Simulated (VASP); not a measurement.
Here is a VASP 6.6.1 calculation.

Contents of run.py:

```python
from ase.calculators.vasp import Vasp
from ase.dft.bandgap import bandgap
from ase.io import read

atoms = read('CsLuS2.cif', primitive_cell=True, subtrans_included=False)
calc = Vasp(
    directory='calc',
    xc='rpbe',
    pp='PBE',
    setups='materialsproject',
    prec='Accurate',
    encut=520,
    ediff=1e-07,
    ismear=0,
    sigma=0.1,
    lreal=False,
    lasph=True,
    nelm=80,
    algo='Normal',
    isif=2,
    lwave=False,
    lcharg=False,
    kpts=[8, 8, 8],
    gamma=True,
    nbands=23,
)
atoms.calc = calc

print('energy (eV):', atoms.get_potential_energy())
print('free energy (eV):', atoms.get_potential_energy(force_consistent=True))
print('forces (eV/A):')
print(atoms.get_forces())
print('stress (eV/A^3, Voigt):', atoms.get_stress())
print('Fermi level (eV):', calc.get_fermi_level())
gap, top, bottom = bandgap(calc)
print('band gap (eV):', gap, 'from (spin, k, band)', top, 'to', bottom)
```

The input CsLuS2.cif:

```cif
data_CsLuS2
_cell_length_a 3.98803043
_cell_length_b 3.98803043
_cell_length_c 24.13538797
_cell_angle_alpha 90.00000000
_cell_angle_beta 90.00000000
_cell_angle_gamma 120.00000000
_space_group_name_H-M_alt 'R-3m'
_space_group_name_Hall '-R 3 2"'
_space_group_IT_number 166
loop_
_space_group_symop_operation_xyz
'x,y,z'
'-x,-y,-z'
'-y,x-y,z'
'y,-x+y,-z'
'-x+y,-x,z'
'x-y,x,-z'
'y,x,-z'
'-y,-x,z'
'x-y,-y,-z'
'-x+y,y,z'
'-x,-x+y,-z'
'x,x-y,z'
'x+2/3,y+1/3,z+1/3'
'-x+2/3,-y+1/3,-z+1/3'
'-y+2/3,x-y+1/3,z+1/3'
'y+2/3,-x+y+1/3,-z+1/3'
'-x+y+2/3,-x+1/3,z+1/3'
'x-y+2/3,x+1/3,-z+1/3'
'y+2/3,x+1/3,-z+1/3'
'-y+2/3,-x+1/3,z+1/3'
'x-y+2/3,-y+1/3,-z+1/3'
'-x+y+2/3,y+1/3,z+1/3'
'-x+2/3,-x+y+1/3,-z+1/3'
'x+2/3,x-y+1/3,z+1/3'
'x+1/3,y+2/3,z+2/3'
'-x+1/3,-y+2/3,-z+2/3'
'-y+1/3,x-y+2/3,z+2/3'
'y+1/3,-x+y+2/3,-z+2/3'
'-x+y+1/3,-x+2/3,z+2/3'
'x-y+1/3,x+2/3,-z+2/3'
'y+1/3,x+2/3,-z+2/3'
'-y+1/3,-x+2/3,z+2/3'
'x-y+1/3,-y+2/3,-z+2/3'
'-x+y+1/3,y+2/3,z+2/3'
'-x+1/3,-x+y+2/3,-z+2/3'
'x+1/3,x-y+2/3,z+2/3'
loop_
_atom_site_label
_atom_site_type_symbol
_atom_site_symmetry_multiplicity
_atom_site_Wyckoff_symbol
_atom_site_fract_x
_atom_site_fract_y
_atom_site_fract_z
_atom_site_occupancy
Lu1 Lu 3 b 0.3333333333 0.6666666667 0.1666666667 1
Cs1 Cs 3 a 0.0000000000 0.0000000000 0.0000000000 1
S1 S 6 c 0.0000000000 0.0000000000 0.2259167700 1
```

Potentials or basis: VASP PAW PBE potentials, release 64 (Lu_3, Cs_sv, S), 4f in core.

The run is started by

```console
$ python run.py
```

Q: What does it give for the largest force?

A: 0.172 eV/Å.

Q: What does it give for the pressure?

A: 2.9 GPa.

Stress tensor (GPa, compression positive):
```
3.13 0.00 0.00
0.00 3.13 0.00
0.00 0.00 2.46
```

Caveat: the PAW data sets were made with another functional, which shifts forces and pressure a little; spin-orbit coupling is left out, which moves the levels of the heavy elements.

The RPBE single point behind this (4 atoms in its input) took 8.3 min of wall time on one MPI rank of Intel Xeon Platinum 8488C (Sapphire Rapids). The host was shared with other jobs, which can slow a run.
